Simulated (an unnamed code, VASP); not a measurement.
# BaP2Rh2: VASP beside the unnamed code, part 2 of 2

One calculation is typed for both programs; each brings its own data sets. How far apart do they land? The cell is taken from a series of runs on this material, whose earlier steps may have relaxed, scaled, displaced or heated it; both programs get it as it stands.

VASP 6.6.1 and the unnamed code.

So far: The structure; VASP: relaxation of cell and atoms, PBEsol.

## 3. The unnamed code: relaxation of cell and atoms, PBEsol

Level of this step: the unnamed code beside VASP: Kohn-Sham DFT, plane waves, PBEsol (unnamed code).

The unnamed code runs on its PAW soft_1 files.

The same cell, functional, mesh and smearing now go to the unnamed code, which takes its cutoff from its data sets.

Input file input.yaml:

```yaml
crystal:
  lattice:
    - [-1.9524236706, 1.9524236706, 6.2831239336]
    - [1.9524236706, -1.9524236706, 6.2831239336]
    - [1.9524236706, 1.9524236706, -6.2831239336]
  atoms:
    - { symbol: Ba, position: [0.0, 0.0, 0.0] }
    - { symbol: P, position: [0.6478534255, 0.6478534255, 0.0] }
    - { symbol: P, position: [0.3521465745, 0.3521465745, 0.0] }
    - { symbol: Rh, position: [0.75, 0.25, 0.5] }
    - { symbol: Rh, position: [0.25, 0.75, 0.5] }
kpoints:
  mp_grid: { grid: [9, 9, 9] }
hamiltonian:
  xc: pbesol
  pseudopotentials: { kind: paw, paw: { folder: soft_1 }, xc_functional: pbe }
scf:
  occupations: { method: methfessel_paxton, width: 0.2 }
output:
  forces: true
  stress: true
  eigenvalues: true
relax:
  adjacent_minimum: "off"
  f_tol: 0.001
  max_steps: 60
  cell: { stress_tol: 0.01 }
```

Command:

```
> dft run input.yaml --threads 8 --pin off --max-ram 20480MiB --backend cpu --events-out ev --progress --plain --runs-dir out
```

Numbers of over 12 decimals in the logs are rounded to 6 here.

Log:

```text
basis.fft_grid_basis auto: the FFT boxes are laid along the combinations [[1, 0, 1], [0, 1, 1], [0, 0, 1]] of the cell's own vectors, 3.905, 3.905 and 6.863 Å long. The dense box has 27×27×48 points. Along the cell's own vectors, as sized, it would have 48×48×48, 3.16 times as many. Of the 16 symmetry operations that the crystal satisfies within crystal.symmetry.tolerance (time reversal apart; of a slab, those that k [...]
Engine: dft, aarch64-unknown-linux-gnu
Pseudopotentials: kind: paw
Pseudopotential: Ba, paw, valence charge 10, recommended cutoff 420 eV (normal), soft_1/Ba.paw
Pseudopotential: P, paw, valence charge 5, recommended cutoff 420 eV (normal), soft_1/P.paw
Pseudopotential: Rh, paw, valence charge 17, recommended cutoff 420 eV (normal), soft_1/Rh.paw
Functional definition: PBEsol
  exchange = pbesol_x
  correlation = pbesol_c
Crystal: 5 atoms, lattice volume = 95.804 Å³
Basis set: ecut = 420 eV, 1897 PW (Γ), FFT grids on a1+a3, a2+a3, a3, exchange–correlation on 54×54×96 points (8 copies of the dense FFT grid, shifted against one another)
Bands: 33, of which v1, the nominal top of the filled ones, is band 27 counted from 1 (26 counted from 0)
Symmetry: 16 space group operations
Space group: I4/mmm (ITA 139), of the structure as read, at distance tolerance 4.6e-5 Å
k-points: 75 of 729
Non-local potential: Ba, projectors of the file, l = 0: 3, l = 1: 2, l = 2: 2, l = 3: 2
Non-local potential: P, projectors of the file, l = 0: 2, l = 1: 2, l = 2: 1
Non-local potential: Rh, projectors of the file, l = 0: 3, l = 1: 2, l = 2: 2, l = 3: 1
PAW form: soft (Blöchl's): semilocal exchange-correlation on the pseudo side does not see the compensation charge
PAW frozen core: Ba, regenerated for the run's functional, and the local potential with it (the file was generated under x = pbe(κ = 0.804, μ = 0.219515), c = pbe(β = 0.066725))
PAW frozen core: P, regenerated for the run's functional, and the local potential with it (the file was generated under x = pbe(κ = 0.804, μ = 0.219515), c = pbe(β = 0.066725))
PAW frozen core: Rh, regenerated for the run's functional, and the local potential with it (the file was generated under x = pbe(κ = 0.804, μ = 0.219515), c = pbe(β = 0.066725))
PAW one-centre angular grid: Ba, 194 points (default); XC on 64 Gauss nodes
PAW one-centre angular grid: P, 110 points (default); XC on 64 Gauss nodes
PAW one-centre angular grid: Rh, 590 points (default); XC on 64 Gauss nodes
Initial density: superposition of atomic densities (chi_scale 0.1, normalization cell, long waves kept (reshape's long-wave potential 0.02 eV rms))
Initial wavefunctions: pseudopotential atomic-orbital guess
Functional: x = pbesol(κ = 0.804, μ = 0.123457), c = pbesol(β = 0.046)
SCF iter   1: F=—  HF=-20040.742172 eV  |F-HF|=—  |Δ(HF+E_count)|=         —  Δρ=2.41e-1  dr2=1.72e2  ethr=3.10e-3  ⟨swp⟩=11.8  Hψ=14782  notcnv=0
preconditioner: auto → Kerker (q_TF=auto, 2.480 Å⁻¹)  [metal: Δε(μ)=0.021 eV  Ē_g=7.950 eV  σ=0.200 eV  W_gap=0.09  n_scr=24 (ndim 8)  ℏωp=22.8 eV  f_vac=0.000  D(μ)=5.14/eV (n_scr^D=50)]
SCF iter   2: F=—  HF=-20028.204618 eV  |F-HF|=—  |Δ(HF+E_count)|=    1.25e1  S|Δr|=    0.00e0  Δρ=7.89e-2  dr2=2.14e1  ethr=3.10e-3  ⟨swp⟩=5.1  Hψ=6891  notcnv=0  defer=15
SCF iter   3: F=—  HF=-20026.055337 eV  |F-HF|=—  |Δ(HF+E_count)|=    2.15e0  S|Δr|=    0.00e0  Δρ=2.28e-2  dr2=3.00e0  ethr=3.10e-3  ⟨swp⟩=4.0  Hψ=4930  notcnv=0  defer=63
SCF iter   4: F=—  HF=-20025.598828 eV  |F-HF|=—  |Δ(HF+E_count)|=   4.57e-1  S|Δr|=    0.00e0  Δρ=6.32e-3  dr2=7.94e-2  ethr=3.10e-3  ⟨swp⟩=4.3  Hψ=4327  notcnv=0  defer=38
SCF iter   5: F=—  HF=-20025.588491 eV  |F-HF|=—  |Δ(HF+E_count)|=   1.03e-2  S|Δr|=    0.00e0  Δρ=2.35e-3  dr2=2.71e-2  ethr=1.47e-4  ⟨swp⟩=2.8  Hψ=3863  notcnv=0  defer=20
SCF iter   6: F=—  HF=-20025.584641 eV  |F-HF|=—  |Δ(HF+E_count)|=   3.85e-3  S|Δr|=    0.00e0  Δρ=7.86e-4  dr2=2.10e-3  ethr=5.01e-5  ⟨swp⟩=1.9  Hψ=2735  notcnv=0  defer=20
SCF iter   7: F=—  HF=-20025.584375 eV  |F-HF|=—  |Δ(HF+E_count)|=   2.66e-4  S|Δr|=    0.00e0  Δρ=2.18e-4  dr2=1.34e-4  ethr=3.89e-6  ⟨swp⟩=2.0  Hψ=3267  notcnv=0  defer=20
SCF iter   8: F=—  HF=-20025.584349 eV  |F-HF|=—  |Δ(HF+E_count)|=   2.61e-5  S|Δr|=    0.00e0  Δρ=5.66e-5  dr2=8.58e-6  ethr=2.48e-7  ⟨swp⟩=2.1  Hψ=3284  notcnv=0  defer=20
SCF iter   9: F=—  HF=-20025.584353 eV  |F-HF|=—  |Δ(HF+E_count)|=   4.12e-6  S|Δr|=    0.00e0  Δρ=1.60e-5  dr2=8.77e-7  ethr=1.59e-8  ⟨swp⟩=2.3  Hψ=3824  notcnv=0  defer=20
[...]
SCF iter   3: F=—  HF=-20025.584426 eV  |F-HF|=—  |Δ(HF+E_count)|=   7.92e-6  S|Δr|=    0.00e0  Δρ=3.22e-5  dr2=6.83e-6  ethr=1.21e-7  ⟨swp⟩=1.4  Hψ=2509  notcnv=0
SCF iter   4: F=—  HF=-20025.584415 eV  |F-HF|=—  |Δ(HF+E_count)|=   1.12e-5  S|Δr|=    0.00e0  Δρ=1.21e-5  dr2=3.00e-7  ethr=1.26e-8  ⟨swp⟩=2.0  Hψ=3000  notcnv=0
SCF iter   5: F=-20025.584415 eV  HF=-20025.584415 eV  |F-HF|=8.72e-9  |Δ(HF+E_count)|=   7.24e-8  S|Δr|=    0.00e0  Δρ=3.41e-6  dr2=1.51e-8  ethr=3.00e-11  ⟨swp⟩=5.1  Hψ=12026  notcnv=0
SCF 2 converged in 5 iterations: F = -20025.584415 eV  dr2 = 1.51e-8
relax step   2: F+E_penalty+E_count = -20025.58441478 eV  Δ(F+E_penalty+E_count) = -6.159e-5 eV  max|allowed force component| = 5.464e-3 eV/Å  Δτ_max = 0.0018 Å  P = +0.038 GPa  Ω = 95.696 Å³  energy of the carried Pulay correction = +3.403e-5 eV  (5 SCF iters, dr2 threshold 1.62e-8 eV, accepted)
[...]
relax step   3: F+E_penalty+E_count = -20025.58440896 eV  Δ(F+E_penalty+E_count) = +5.812e-6 eV  max|allowed force component| = 1.720e-4 eV/Å  Δτ_max = 0.0007 Å  P = +0.001 GPa  Ω = 95.746 Å³  energy of the carried Pulay correction = +1.833e-5 eV  (5 SCF iters, dr2 threshold 4.54e-9 eV, accepted)
[...]
relax step   4: F+E_penalty+E_count = -20025.58439619 eV  Δ(F+E_penalty+E_count) = +1.278e-5 eV  max|allowed force component| = 1.773e-4 eV/Å  Δτ_max = 0.0000 Å  P = +0.001 GPa  Ω = 95.746 Å³  stress off target by 2.81e-3 GPa  SCF on the basis re-selected at this cell (its energy is not comparable with the rows above)  (8 SCF iters)
basis re-selected at this cell: Δ(F+E_penalty+E_count) = +1.278e-5 eV, ΔP = +0.000 GPa vs the last step (what re-selecting the basis moved, of the pressure what is left beyond the Pulay correction that the steps carried, after the strain that the cell walked since its last selection, with what the two solves' SCF thresholds leave and, on support functions, any second-order correction that the steps lacked; it is no m [...]
SCF converged after 8 iterations
Stability not checked: this state was not tested for a lower state beside it, because cold or Methfessel-Paxton smearing, or corrected tetrahedra, fill the levels in a way that the test cannot read (fill_not_monotonic; see scf.lower_state_search)
Free energy (F): -20025.584396 eV
Harris-Foulkes:  -20025.584396 eV  (|F-HF|=3.64e-12)
Internal energy: -20025.586408 eV  (E = F + TS)
E sigma→0 (E₀):  -20025.584899 eV
Entropy (-TS):   0.002012 eV (0.402 meV/atom)
Fermi energy:    13.912691 eV
--- Per-component energies (eV) ---
  E_band       = -410.466547
  E_kinetic    = 1380.654947
  E_local      = -6442.074627  (includes V_loc(G=0)·N_el)
  E_nonlocal   = 759.477838
  E_hartree    = 2645.788222
  E_xc         = -746.130433
  E_vxc        = -761.083454  (∫ρ·V_xc dr)
  E_paw        = -13278.196358  (= ΣΔE_a)
  E_vpaw       = -639.017996  (= ΣTr[D̂ρ^β])
  E_aug_tail   = 0.000286  (compensation charges beyond the density's cutoff)
  E_ewald      = -4345.902314
  E_core_change = 0.796031  (= ΣΔE_core)
  E_smearing   = 0.002012  (= −TS)
  E_closure    = 0.000000  (closes the sum)
  Σ components = -20025.584396   (vs F -20025.584396, Δ=0.00e0)
--- Forces (eV/Å), atoms counted from 1 ---
  atom   1  Ba     0.00000000     0.00000000    -0.00000000
  atom   2  P      0.00000000     0.00000000    -0.00017733
  atom   3  P      0.00000000     0.00000000     0.00017733
  atom   4  Rh     0.00000000     0.00000000     0.00000000
  atom   5  Rh     0.00000000     0.00000000     0.00000000
  max |Σ_I F_I| component: 8.24e-18 eV/Å
--- Stress (GPa, compression-positive) ---
        0.000740       0.000000      -0.000000
        0.000000       0.000740       0.000000
        0.000000       0.000000       0.002808
  P = ⅓ Tr σ = 0.0014 GPa (0.014 kbar)
--- Band table (eV; the first three rows and the last of 75) ---
  k-point 0: bands = [... 23 lower, 12.3756, 12.9182, 12.9182, 13.8092, 14.0765, 15.7548, 16.2350, 16.2350, ... 2 higher]
  k-point 1: bands = [... 23 lower, 12.1031, 12.3536, 12.5604, 13.9958, 14.1592, 15.2527, 15.9187, 16.4998, ... 2 higher]
  k-point 2: bands = [... 23 lower, 11.5598, 11.7124, 11.9296, 14.1221, 14.1477, 14.6344, 15.5069, 17.2407, ... 2 higher]
  k-point 74: bands = [... 23 lower, 12.4109, 12.8659, 13.1587, 13.3221, 14.1081, 15.0617, 15.6424, 16.0505, ... 2 higher]
--- Relaxed structure (3 steps of the walk, 3 accepted, 1 SCFs on fresh bases) ---
  F+E_penalty+E_count = -20025.58439619 eV   max|allowed force component| = 1.773e-4 eV/Å   (the final SCF, on the basis selected at the relaxed cell)
  cell:  # Å, volume = 95.7459 Å³
    - [-1.951519, 1.951519, 6.285135]
    - [1.951519, -1.951519, 6.285135]
    - [1.951519, 1.951519, -6.285135]
  atoms:
    - { symbol: Ba, position: [0, 0, 0] }
    - { symbol: P, position: [0.647770, 0.647770, 0] }
    - { symbol: P, position: [0.352230, 0.352230, 0] }
    - { symbol: Rh, position: [0.750000, 0.250000, 0.500000] }
    - { symbol: Rh, position: [0.250000, 0.750000, 0.500000] }
```

The job ended after 18 s (8 threads of Arm Neoverse N1, shared host; peak memory 0.63 GiB).

## 4. Comparison

Known differences besides the potentials themselves: the data sets hold 54 valence electrons in the unnamed code (on its PAW soft_1 files) and 50 in VASP; the cutoff is 420 eV in the unnamed code and 500 eV in VASP; the unnamed code makes its cores anew for this functional, VASP keeps those of its PBE data sets; the unnamed code adds a Pulay correction to the stress that steers its cell, VASP none. Total energies have different zeros and are not compared.

Both answers:

```
                                         quantity  unnamed  VASP  difference
                                      volume (Å³)   95.75  96.48     -0.76 %
edge a after relaxation, in the typed setting (Å)   6.864  6.887     -0.33 %
```

## 5. Results

```json
{
 "difference in volume (relaxation of cell and atoms, PBEsol)": "-0.76 %"
}
```

What this shows: The difference in volume is -0.76 % (relaxation of cell and atoms, PBEsol), within the 1.2 % picked in this series as the mark of a large difference, as far as the stopping tolerances let one tell. The data sets hold unlike numbers of valence electrons (54 in the unnamed code and 50 in VASP), so part of the differences may come from the potentials. Such differences can come from data sets, numerical settings and the points named under the comparisons, not from the functional's error against experiment.

[Lines on the potential files, build, host, timing and source positions are cut from VASP's logs without a mark.]

[Logs are printed without paths, hosts, clocks, repeated set-up lines and the standing remarks that a program may print on its own settings, such as how far it seeks lower states.]

[Hosts, paths, dates, database ids (printed as entryN), source tags and the programs' standing remarks are cut or masked in the printed files.]

[VASP runs that did not converge can be left out without a line of their own.]
